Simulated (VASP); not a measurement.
# Cs2KVF6 (Fm-3m) in VASP: single point with PBEsol+U

Aim: the single point of Cs2KVF6 with PBEsol+U.

All numbers are computed with VASP 6.6.1; they aren't measurements. Logs are shortened: lines on timing, memory, paths and dates and some standing lists are left out, and cuts for length are marked.

### Step 1. The cell of the first run

The structure is cubic, space group Fm-3m (No. 225). The conventional cell has a = 9.409 Å, b = 9.409 Å, c = 9.409 Å, α = 90.00°, β = 90.00°, γ = 90.00°. K (site symmetry m-3m) has 6 F at 2.68 Å within 3.5 Å. Within 4.4 Å of Cs (site symmetry -43m) lie 12 F at 3.34 Å and 4 K at 4.07 Å and 4 V at 4.07 Å. Within 2.7 Å of V (site symmetry m-3m) lie 6 F at 2.02 Å. F (site symmetry 4mm) has 1 V at 2.02 Å and 1 K at 2.68 Å within 2.7 Å.

### Step 2. Single point, PBEsol+U, collinear spin, ferromagnetic start

INCAR reads:

```
SYSTEM = Cs2KVF6
ALGO = Normal
EDIFF = 1E-6
ENCUT = 520
GGA = PS
ISIF = 2
ISMEAR = -1
ISPIN = 2
LASPH = .True.
LCHARG = .True.
LDAU = .True.
LDAUJ = 0 0 0 0
LDAUL = -1 -1 2 -1
LDAUPRINT = 1
LDAUTYPE = 2
LDAUU = 0 0 3.2 0
LELF = .True.
LMAXMIX = 4
LORBIT = 11
LREAL = .False.
LVHAR = .True.
LWAVE = .False.
MAGMOM = 0 0 0 1.75 0 0 0 0 0 0
NBANDS = 56
NELM = 150
PREC = Accurate
SIGMA = 0.05
```

KPOINTS reads:

```
k-points
0
Gamma
  6 6 6
  0 0 0
```

POSCAR reads:

```
Cs2KVF6
1.0
    0.0000000000      4.7044400000      4.7044400000
    4.7044400000      0.0000000000      4.7044400000
    4.7044400000      4.7044400000      0.0000000000
K Cs V F
1 2 1 6
Direct
    0.5000000000      0.5000000000      0.5000000000
    0.2500000000      0.2500000000      0.2500000000
    0.7500000000      0.7500000000      0.7500000000
    0.0000000000      0.0000000000      0.0000000000
    0.7850000000      0.2150000000      0.2150000000
    0.2150000000      0.7850000000      0.2150000000
    0.2150000000      0.7850000000      0.7850000000
    0.7850000000      0.2150000000      0.7850000000
    0.2150000000      0.2150000000      0.7850000000
    0.7850000000      0.7850000000      0.2150000000
```

Potentials or basis: VASP PAW PBE potentials, release 64 (K_sv, Cs_sv, V_sv, F).

Started as:

```
cat potpaw_PBE.64/K_sv/POTCAR potpaw_PBE.64/Cs_sv/POTCAR potpaw_PBE.64/V_sv/POTCAR potpaw_PBE.64/F/POTCAR > POTCAR
mpirun -np 1 vasp_std > vasp.out
```

OUTCAR:

```text
SYSTEM = Cs2KVF6
   EDIFF = 1E-6
   ENCUT = 520
   GGA = PS
   ISIF = 2
   ISMEAR = -1
   ISPIN = 2
   LASPH = .True.
   LORBIT = 11
   LREAL = .False.
   NELM = 150
   PREC = Accurate

 ion  position               nearest neighbor table
   1  0.500  0.500  0.500-   5 2.68   6 2.68   7 2.68   8 2.68   9 2.68  10 2.68
   2  0.250  0.250  0.250-
   3  0.750  0.750  0.750-
   4  0.000  0.000  0.000-   5 2.02   6 2.02   7 2.02   8 2.02   9 2.02  10 2.02
   5  0.785  0.215  0.215-   4 2.02   1 2.68
   6  0.215  0.785  0.215-   4 2.02   1 2.68
   7  0.215  0.785  0.785-   4 2.02   1 2.68
   8  0.785  0.215  0.785-   4 2.02   1 2.68
   9  0.215  0.215  0.785-   4 2.02   1 2.68
  10  0.785  0.785  0.215-   4 2.02   1 2.68

  LATTYP: Found a face centered cubic cell.
 ALAT       =     9.4088800000

  Lattice vectors:

 A1 = (   0.0000000000,   4.7044400000,   4.7044400000)
 A2 = (   4.7044400000,   0.0000000000,   4.7044400000)
 A3 = (   4.7044400000,   4.7044400000,   0.0000000000)

Analysis of symmetry for initial positions (statically):
=====================================================================
 Subroutine PRICEL returns:
 Original cell was already a primitive cell.

 Routine SETGRP: Setting up the symmetry group for a
 face centered cubic supercell.

 Subroutine GETGRP returns: Found 48 space group operations
 (whereof 48 operations were pure point group operations)
 out of a pool of 48 trial point group operations.

The static configuration has the point symmetry O_h .

Analysis of symmetry for dynamics (positions and initial velocities):
=====================================================================
 Subroutine PRICEL returns:
 Original cell was already a primitive cell.

 Routine SETGRP: Setting up the symmetry group for a
 face centered cubic supercell.

 Subroutine GETGRP returns: Found 48 space group operations
 (whereof 48 operations were pure point group operations)
 out of a pool of 48 trial point group operations.

The dynamic configuration has the point symmetry O_h .

Analysis of structural, dynamic, and magnetic symmetry:
=====================================================================
 Subroutine PRICEL returns:
 Original cell was already a primitive cell.

 Routine SETGRP: Setting up the symmetry group for a
 face centered cubic supercell.

 Subroutine GETGRP returns: Found 48 space group operations
 (whereof 48 operations were pure point group operations)
 out of a pool of 48 trial point group operations.

The overall configuration has the point symmetry O_h .

 Subroutine INISYM returns: Found 48 space group operations
 (whereof 48 operations are pure point group operations),
 and found     1 'primitive' translations

----------------------------------------------------------------------------------------

                                     Primitive cell

  volume of cell :     208.2350

  direct lattice vectors                    reciprocal lattice vectors
     0.000000000  4.704440000  4.704440000    -0.106282576  0.106282576  0.106282576
     4.704440000  0.000000000  4.704440000     0.106282576 -0.106282576  0.106282576
     4.704440000  4.704440000  0.000000000     0.106282576  0.106282576 -0.106282576

  length of vectors
     6.653082851  6.653082851  6.653082851     0.184086821  0.184086821  0.184086821

  position of ions in fractional coordinates (direct lattice)
     0.500000000  0.500000000  0.500000000
     0.250000000  0.250000000  0.250000000
     0.750000000  0.750000000  0.750000000
     0.000000000  0.000000000  0.000000000
     0.785000000  0.215000000  0.215000000
     0.215000000  0.785000000  0.215000000
     0.215000000  0.785000000  0.785000000
     0.785000000  0.215000000  0.785000000
     0.215000000  0.215000000  0.785000000
     0.785000000  0.785000000  0.215000000

  ion indices of the primitive-cell ions
   primitive index   ion index
                 1           1
                 2           2
                 3           3
                 4           4
                 5           5
                 6           6
                 7           7
                 8           8
                 9           9
                10          10

----------------------------------------------------------------------------------------

[... 71 lines left out ...]
   NELECT =      82.0000    total number of electrons
   NUPDOWN=      -1.0000    fix difference up-down
   EMIN   =  10.00;   EMAX   =-10.00  energy-range for DOS
   EFERMI =   0.00;   METHOD = LEGACY
   ISMEAR =    -1;   SIGMA  =   0.05  broadening in eV -4-tet -1-fermi 0-gaus
   EFERMI_NEDOS =   21; number of points for ismear=-14 and -15
   IALGO  =     38    algorithm
   IMIX   =      4    mixing-type and parameters
     AMIX     =   0.40;   BMIX     =  1.00
     AMIX_MAG =   1.60;   BMIX_MAG =  1.00
  volume/ion in A,a.u.               =      20.82       140.52
  Fermi-wavevector in a.u.,A,eV,Ry     =   1.199945  2.267568 19.590609  1.439869
  Thomas-Fermi vector in A             =   2.335795
   LORBIT       =     11    0 simple, 1 ext, 2 COOP (PROOUT), +10 PAW based schemes
 LDA+U is selected, type is set to LDAUTYPE =  2
   angular momentum for each species LDAUL =    -1   -1    2   -1
   U (eV)           for each species LDAUU =   0.0  0.0  3.2  0.0
   J (eV)           for each species LDAUJ =   0.0  0.0  0.0  0.0
   GGA     = PS    functional components
   LHFCALC =     F    Hartree Fock is set to
   AEXX    =    0.0000 exact exchange contribution
   IVDW    =     0    specifies the selected vdW correction
   LEPSILON=     F    determine dielectric tensor
   LRPA    =     F    only Hartree local field effects (RPA)
 spin polarized calculation
  energy-cutoff  :      520.00
  volume of cell :      208.24
 maximum number of plane-waves:      5658
 NGX is ok and might be reduce to    50
   NGX = 25   NGY = 25   NGZ = 25

atom =   4  type =  3  l = 2

 onsite density matrix

spin component  1

  0.6620  0.0000 -0.0000 -0.0000 -0.0000
  0.0000  0.6620  0.0000  0.0000  0.0000
 -0.0000  0.0000  0.1849  0.0000 -0.0000
 -0.0000  0.0000  0.0000  0.6620  0.0000
 -0.0000  0.0000 -0.0000  0.0000  0.1849

spin component  2

  0.0402 -0.0000 -0.0000  0.0000  0.0000
 -0.0000  0.0402  0.0000 -0.0000  0.0000
 -0.0000  0.0000  0.1502  0.0000  0.0000
  0.0000 -0.0000  0.0000  0.0402  0.0000
  0.0000  0.0000  0.0000  0.0000  0.1502

 occupancies and eigenvectors

  o =  0.0402  v =  0.0000  0.0000  0.0000  0.0000  0.0000  0.0000  0.0814 -0.0000 -0.9967  0.0000      0.0000  0.0000  0.0000  0.0000  0.0000  0.0000  0.0000  0.0000  0.0000  0.0000
  o =  0.0402  v =  0.0000  0.0000  0.0000  0.0000  0.0000  1.0000  0.0000  0.0000  0.0000  0.0000      0.0000  0.0000  0.0000  0.0000  0.0000  0.0000  0.0000  0.0000  0.0000  0.0000
  o =  0.0402  v =  0.0000  0.0000  0.0000  0.0000  0.0000  0.0000  0.9967 -0.0000  0.0814  0.0000      0.0000  0.0000  0.0000  0.0000  0.0000  0.0000  0.0000  0.0000  0.0000  0.0000
  o =  0.1502  v =  0.0000  0.0000  0.0000  0.0000  0.0000  0.0000 -0.0000 -0.0029 -0.0000  1.0000      0.0000  0.0000  0.0000  0.0000  0.0000  0.0000  0.0000  0.0000  0.0000  0.0000
  o =  0.1502  v =  0.0000  0.0000  0.0000  0.0000  0.0000  0.0000  0.0000  1.0000 -0.0000  0.0029      0.0000  0.0000  0.0000  0.0000  0.0000  0.0000  0.0000  0.0000  0.0000  0.0000
  o =  0.1849  v =  0.0000 -0.0000  0.0005  0.0000  1.0000  0.0000  0.0000  0.0000  0.0000  0.0000      0.0000  0.0000  0.0000  0.0000  0.0000  0.0000  0.0000  0.0000  0.0000  0.0000
  o =  0.1849  v =  0.0000  0.0000 -1.0000 -0.0000  0.0005  0.0000  0.0000  0.0000  0.0000  0.0000      0.0000  0.0000  0.0000  0.0000  0.0000  0.0000  0.0000  0.0000  0.0000  0.0000
  o =  0.6620  v =  0.0000  0.9297  0.0000 -0.3683 -0.0000  0.0000  0.0000  0.0000  0.0000  0.0000      0.0000  0.0000  0.0000  0.0000  0.0000  0.0000  0.0000  0.0000  0.0000  0.0000
  o =  0.6620  v =  0.0000  0.3683 -0.0000  0.9297 -0.0000  0.0000  0.0000  0.0000  0.0000  0.0000      0.0000  0.0000  0.0000  0.0000  0.0000  0.0000  0.0000  0.0000  0.0000  0.0000
  o =  0.6620  v =  1.0000  0.0000  0.0000  0.0000  0.0000  0.0000  0.0000  0.0000  0.0000  0.0000      0.0000  0.0000  0.0000  0.0000  0.0000  0.0000  0.0000  0.0000  0.0000  0.0000

 number of electron      81.9999971 magnetization       1.9998486

 Free energy of the ion-electron system (eV)
  ---------------------------------------------------
  ext. energy  EPLUGINS =         0.00000000
  ---------------------------------------------------
  free energy    TOTEN  =       -50.73357112 eV

  energy without entropy =      -50.64025677  energy(sigma->0) =      -50.68691395

 E-fermi :   0.7889     XC(G=0):  -8.6710

 val. band max:        0.7841647239   @ k =   0.5000   0.5000   0.0000
 cond. band min:       3.8977141207   @ k =   0.5000   0.5000   0.0000
 fundamental gap:      3.1135493969
 Fermi energy:         0.7888814696

 spin component 1

 k-point     1 :       0.0000    0.0000    0.0000
  band No.  band energies     occupation
      1     -64.4906      1.00000
      2     -38.4126      1.00000
      3     -38.4126      1.00000
      4     -38.4126      1.00000
      5     -28.1885      1.00000
      6     -21.7084      1.00000
[... 885 lines left out ...]
     52       7.5073      0.00000
     53       7.5814      0.00000
 Fermi energy:         0.7888814696

 spin component 2

 k-point     1 :       0.0000    0.0000    0.0000
  band No.  band energies     occupation
      1     -62.4608      1.00000
      2     -36.4177      1.00000
      3     -36.4177      1.00000
      4     -36.4177      1.00000
      5     -28.1892      1.00000
      6     -21.7134      1.00000
[... 885 lines left out ...]
     52       7.5203      0.00000
     53       7.5925      0.00000
 [bands above 53 left out]

------------------------ aborting loop because EDIFF is reached ----------------------------------------

  FORCE on cell =-STRESS in cart. coord.  units (eV):
  Direction    XX          YY          ZZ          XY          YZ          ZX
  --------------------------------------------------------------------------------------
  -------------------------------------------------------------------------------------
  Total       -5.9262751     -5.9262751     -5.9262751      0.0000000      0.0000000     -0.0000000
  in kB      -45.5972440    -45.5972440    -45.5972440      0.0000000      0.0000000     -0.0000000
  external PRESSURE =     -45.5972440 kB  Pullay stress =       0.0000000 kB

 VOLUME and BASIS-vectors are now :
 -----------------------------------------------------------------------------
  energy-cutoff  :      520.00
  volume of cell :      208.24
      direct lattice vectors                 reciprocal lattice vectors
     0.000000000  4.704440000  4.704440000    -0.106282576  0.106282576  0.106282576
     4.704440000  0.000000000  4.704440000     0.106282576 -0.106282576  0.106282576
     4.704440000  4.704440000  0.000000000     0.106282576  0.106282576 -0.106282576

 POSITION                                       TOTAL-FORCE (eV/Angst)
 -----------------------------------------------------------------------------------
      4.70444      4.70444      4.70444        -0.000000      0.000000     -0.000000
      2.35222      2.35222      2.35222         0.000000      0.000000     -0.000000
      7.05666      7.05666      7.05666        -0.000000     -0.000000     -0.000000
      0.00000      0.00000      0.00000        -0.000000      0.000000     -0.000000
      2.02291      4.70444      4.70444        -0.521690      0.000000     -0.000000
      4.70444      2.02291      4.70444        -0.000000     -0.521690     -0.000000
      7.38597      4.70444      4.70444         0.521690      0.000000     -0.000000
      4.70444      7.38597      4.70444        -0.000000      0.521690     -0.000000
      4.70444      4.70444      2.02291        -0.000000      0.000000     -0.521690
      4.70444      4.70444      7.38597        -0.000000      0.000000      0.521690
 -----------------------------------------------------------------------------------
    total drift:                                0.000000      0.000000     -0.000000

  FREE ENERGIE OF THE ION-ELECTRON SYSTEM (eV)
  ---------------------------------------------------
  free  energy   TOTEN  =       -50.7335711234 eV

  energy  without entropy=      -50.6402567733  energy(sigma->0) =      -50.68691395

 total charge

# of ion       s       p       d       tot
------------------------------------------
    1        1.953   5.575   0.025   7.553
    2        1.841   4.702   0.017   6.560
    3        1.841   4.702   0.017   6.560
    4        2.191   6.183   2.753  11.128
    5        1.731   4.331   0.000   6.063
    6        1.731   4.331   0.000   6.063
    7        1.731   4.331   0.000   6.063
    8        1.731   4.331   0.000   6.063
    9        1.731   4.331   0.000   6.063
   10        1.731   4.331   0.000   6.063
--------------------------------------------------
tot         18.213  47.150   2.813  68.176

 magnetization (x)

# of ion       s       p       d       tot
------------------------------------------
    1       -0.000  -0.000   0.000  -0.000
    2       -0.000  -0.000   0.000  -0.000
    3       -0.000  -0.000   0.000  -0.000
    4        0.013   0.013   1.929   1.956
    5       -0.000  -0.012   0.000  -0.012
    6       -0.000  -0.012   0.000  -0.012
    7       -0.000  -0.012   0.000  -0.012
    8       -0.000  -0.012   0.000  -0.012
    9       -0.000  -0.012   0.000  -0.012
   10       -0.000  -0.012   0.000  -0.012
--------------------------------------------------
tot          0.011  -0.058   1.930   1.883
```

Wall time 11 min (1 thread of Intel Xeon Platinum 8259CL at 2.50GHz (Skylake/Cascade Lake), shared host); peak memory 0.61 GiB.

Results:

```
Free energy                                           : -50.7336 eV
Pressure                                              : -4.6 GPa
Largest force                                         : 0.522 eV/Å
Band gap on the k mesh                                : zero (filled and empty bands overlap)
Net moment                                            : 2.00 μB per cell
Site moments                                          : K -0.00; Cs -0.00; V +1.96; F -0.01 μB
Valence electrons inside the program's atomic spheres : K 7.55; Cs 6.56; V 11.13; F 6.06
```

Forces in eV/Å, atoms in the order of the input:
```
K    0.000  0.000  0.000
Cs   0.000  0.000  0.000
Cs   0.000  0.000  0.000
V    0.000  0.000  0.000
F   -0.522  0.000  0.000
F    0.000 -0.522  0.000
F    0.522  0.000  0.000
F    0.000  0.522  0.000
F    0.000  0.000 -0.522
F    0.000  0.000  0.522
```

Eigenvalues of the final occupation matrices:
```
    site  spin  trace               eigenvalues
site 4 d     1   2.36  0.18 0.18 0.66 0.66 0.66
site 4 d     2   0.42  0.04 0.04 0.04 0.15 0.15
```

Caveat: the cell stands under tension; the PAW data sets were made with another functional, which shifts forces and pressure a little; spin-orbit coupling is left out, which moves the levels of the heavy elements. The state reached can hang on the start; a lower one may exist.

The gap in the log of VASP goes by the Fermi energy; the results here count the filled bands.